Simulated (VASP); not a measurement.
# Zr2Bi (P4_2/mnm) in VASP: a series of runs, part 2 of 2

VASP 6.6.1.

## 3. Single point, PBEsol

This run uses another cell than the first one, of 29.84 Å³/atom, 1.399 times its volume.

INCAR reads:

```
ALGO = Normal
EDIFF = 1E-7
ENCUT = 520
GGA = PS
ISIF = 2
ISMEAR = 0
LASPH = True
LCHARG = False
LREAL = False
LWAVE = False
NBANDS = 48
NELM = 100
PREC = Accurate
SIGMA = 0.1
```

KPOINTS reads:

```
k-points
0
Gamma
  4 4 6
```

POSCAR reads:

```
Zr2Bi
1.0
    6.5824933492      0.0000000000      0.0000000000
    0.0000000000      6.5824933492      0.0000000000
    0.0000000000      0.0000000000      4.1323165875
Zr Bi
4 2
Direct
    0.2963658724      0.2963658724      0.0000000000
    0.7036341276      0.7036341276      0.0000000000
    0.7963658724      0.2036341276      0.5000000000
    0.2036341276      0.7963658724      0.5000000000
    0.0000000000      0.0000000000      0.0000000000
    0.5000000000      0.5000000000      0.5000000000
```

Potentials or basis: VASP PAW PBE potentials, release 64 (Zr_sv, Bi_d).

Started as:

```bash
cat potpaw_PBE.64/Zr_sv/POTCAR potpaw_PBE.64/Bi_d/POTCAR > POTCAR
mpirun -np 1 vasp_std > vasp.out
```

OUTCAR:

```text
EDIFF = 1E-7
   ENCUT = 520
   GGA = PS
   ISIF = 2
   ISMEAR = 0
   LASPH = True
   LREAL = False
   NELM = 100
   PREC = Accurate

 ion  position               nearest neighbor table
   1  0.296  0.296  0.000-   5 2.76   6 2.80   6 2.80   2 3.79
   2  0.704  0.704  0.000-   5 2.76   6 2.80   6 2.80   1 3.79
   3  0.796  0.204  0.500-   6 2.76   5 2.80   5 2.80   4 3.79
   4  0.204  0.796  0.500-   6 2.76   5 2.80   5 2.80   3 3.79
   5  0.000  0.000  0.000-   1 2.76   2 2.76   3 2.80   4 2.80   3 2.80   4 2.80
   6  0.500  0.500  0.500-   3 2.76   4 2.76   1 2.80   2 2.80   1 2.80   2 2.80

  LATTYP: Found a simple tetragonal cell.
 ALAT       =     6.5824933492
 C/A-ratio  =     0.6277737581

  Lattice vectors:

 A1 = (   6.5824933492,   0.0000000000,   0.0000000000)
 A2 = (   0.0000000000,   6.5824933492,   0.0000000000)
 A3 = (   0.0000000000,   0.0000000000,   4.1323165875)

Analysis of symmetry for initial positions (statically):
=====================================================================
 Subroutine PRICEL returns:
 Original cell was already a primitive cell.

 Routine SETGRP: Setting up the symmetry group for a
 simple tetragonal supercell.

 Subroutine GETGRP returns: Found 16 space group operations
 (whereof  8 operations were pure point group operations)
 out of a pool of 16 trial point group operations.

The static configuration has the point symmetry D_2h.
 The point group associated with its full space group is D_4h.

Analysis of symmetry for dynamics (positions and initial velocities):
=====================================================================
 Subroutine PRICEL returns:
 Original cell was already a primitive cell.

 Routine SETGRP: Setting up the symmetry group for a
 simple tetragonal supercell.
[... 130 lines left out ...]
   IALGO  =     38    algorithm
   IMIX   =      4    mixing-type and parameters
     AMIX     =   0.40;   BMIX     =  1.00
     AMIX_MAG =   1.60;   BMIX_MAG =  1.00
  volume/ion in A,a.u.               =      29.84       201.38
  Fermi-wavevector in a.u.,A,eV,Ry     =   1.241028  2.345203 20.955017  1.540150
  Thomas-Fermi vector in A             =   2.375443
   LORBIT       =      0    0 simple, 1 ext, 2 COOP (PROOUT), +10 PAW based schemes
   GGA     = PS    functional components
   LHFCALC =     F    Hartree Fock is set to
   AEXX    =    0.0000 exact exchange contribution
   IVDW    =     0    specifies the selected vdW correction
   LEPSILON=     F    determine dielectric tensor
   LRPA    =     F    only Hartree local field effects (RPA)
 non-spin polarized calculation
 Gauss-broadening in eV      SIGMA  =   0.10
  energy-cutoff  :      520.00
  volume of cell :      179.05
 maximum number of plane-waves:      4871
 NGX is ok and might be reduce to    50
   NGX = 25   NGY = 25   NGZ = 15

 number of electron      77.9999992 magnetization

 Free energy of the ion-electron system (eV)
  ---------------------------------------------------
  ext. energy  EPLUGINS =         0.00000000
  ---------------------------------------------------
  free energy    TOTEN  =       -41.35900468 eV

  energy without entropy =      -41.34001374  energy(sigma->0) =      -41.34950921

 E-fermi :   6.8989     XC(G=0): -10.0832

 val. band max:        6.8735224792   @ k =   0.2500   0.0000   0.0000
 cond. band min:       6.9254021825   @ k =   0.2500   0.0000   0.1667
 fundamental gap:      0.0518797033
 Fermi energy:         6.8989048400

 k-point     1 :       0.0000    0.0000    0.0000
  band No.  band energies     occupation
      1     -42.6298      2.00000
      2     -42.6192      2.00000
      3     -42.6192      2.00000
      4     -42.6169      2.00000
      5     -20.8716      2.00000
      6     -20.7950      2.00000
[... 1213 lines left out ...]
     47       8.8143      0.00000
     48       8.8143      0.00000

------------------------ aborting loop because EDIFF is reached ----------------------------------------

  FORCE on cell =-STRESS in cart. coord.  units (eV):
  Direction    XX          YY          ZZ          XY          YZ          ZX
  --------------------------------------------------------------------------------------
  -------------------------------------------------------------------------------------
  Total        0.0305805      0.0305805      0.1343788      0.0000000      0.0000000      0.0000000
  in kB        0.2736407      0.2736407      1.2024497      0.0000000      0.0000000      0.0000000
  external PRESSURE =       0.5832437 kB  Pullay stress =       0.0000000 kB

 VOLUME and BASIS-vectors are now :
 -----------------------------------------------------------------------------
  energy-cutoff  :      520.00
  volume of cell :      179.05
      direct lattice vectors                 reciprocal lattice vectors
     6.582493349  0.000000000  0.000000000     0.151918118  0.000000000  0.000000000
     0.000000000  6.582493349  0.000000000     0.000000000  0.151918118  0.000000000
     0.000000000  0.000000000  4.132316588     0.000000000  0.000000000  0.241995011

 POSITION                                       TOTAL-FORCE (eV/Angst)
 -----------------------------------------------------------------------------------
      1.95083      1.95083      0.00000        -0.001327     -0.001327      0.000000
      4.63167      4.63167      0.00000         0.001327      0.001327      0.000000
      5.24207      1.34042      2.06616        -0.001327      0.001327      0.000000
      1.34042      5.24207      2.06616         0.001327     -0.001327      0.000000
      0.00000      0.00000      0.00000        -0.000000      0.000000      0.000000
      3.29125      3.29125      2.06616        -0.000000      0.000000      0.000000
 -----------------------------------------------------------------------------------
    total drift:                                0.000000     -0.000000      0.000000

  FREE ENERGIE OF THE ION-ELECTRON SYSTEM (eV)
  ---------------------------------------------------
  free  energy   TOTEN  =       -41.3590046835 eV

  energy  without entropy=      -41.3400137362  energy(sigma->0) =      -41.34950921
```

Run time: 4.7 min. Hardware: 1 thread of Intel Xeon Platinum 8259CL at 2.50GHz (Skylake/Cascade Lake), shared host; peak memory 0.36 GiB.

What came out:

| Item | Value |
| --- | --- |
| Free energy | -41.3590 eV |
| Pressure | 0.1 GPa |
| Band gap on the k mesh | zero (band 39 reaches 7.47 eV, above the bottom of band 40 at 6.32 eV) |

Caveat: the PAW data sets were made with another functional, which shifts forces and pressure a little; spin-orbit coupling is left out, which moves the levels of the heavy elements.
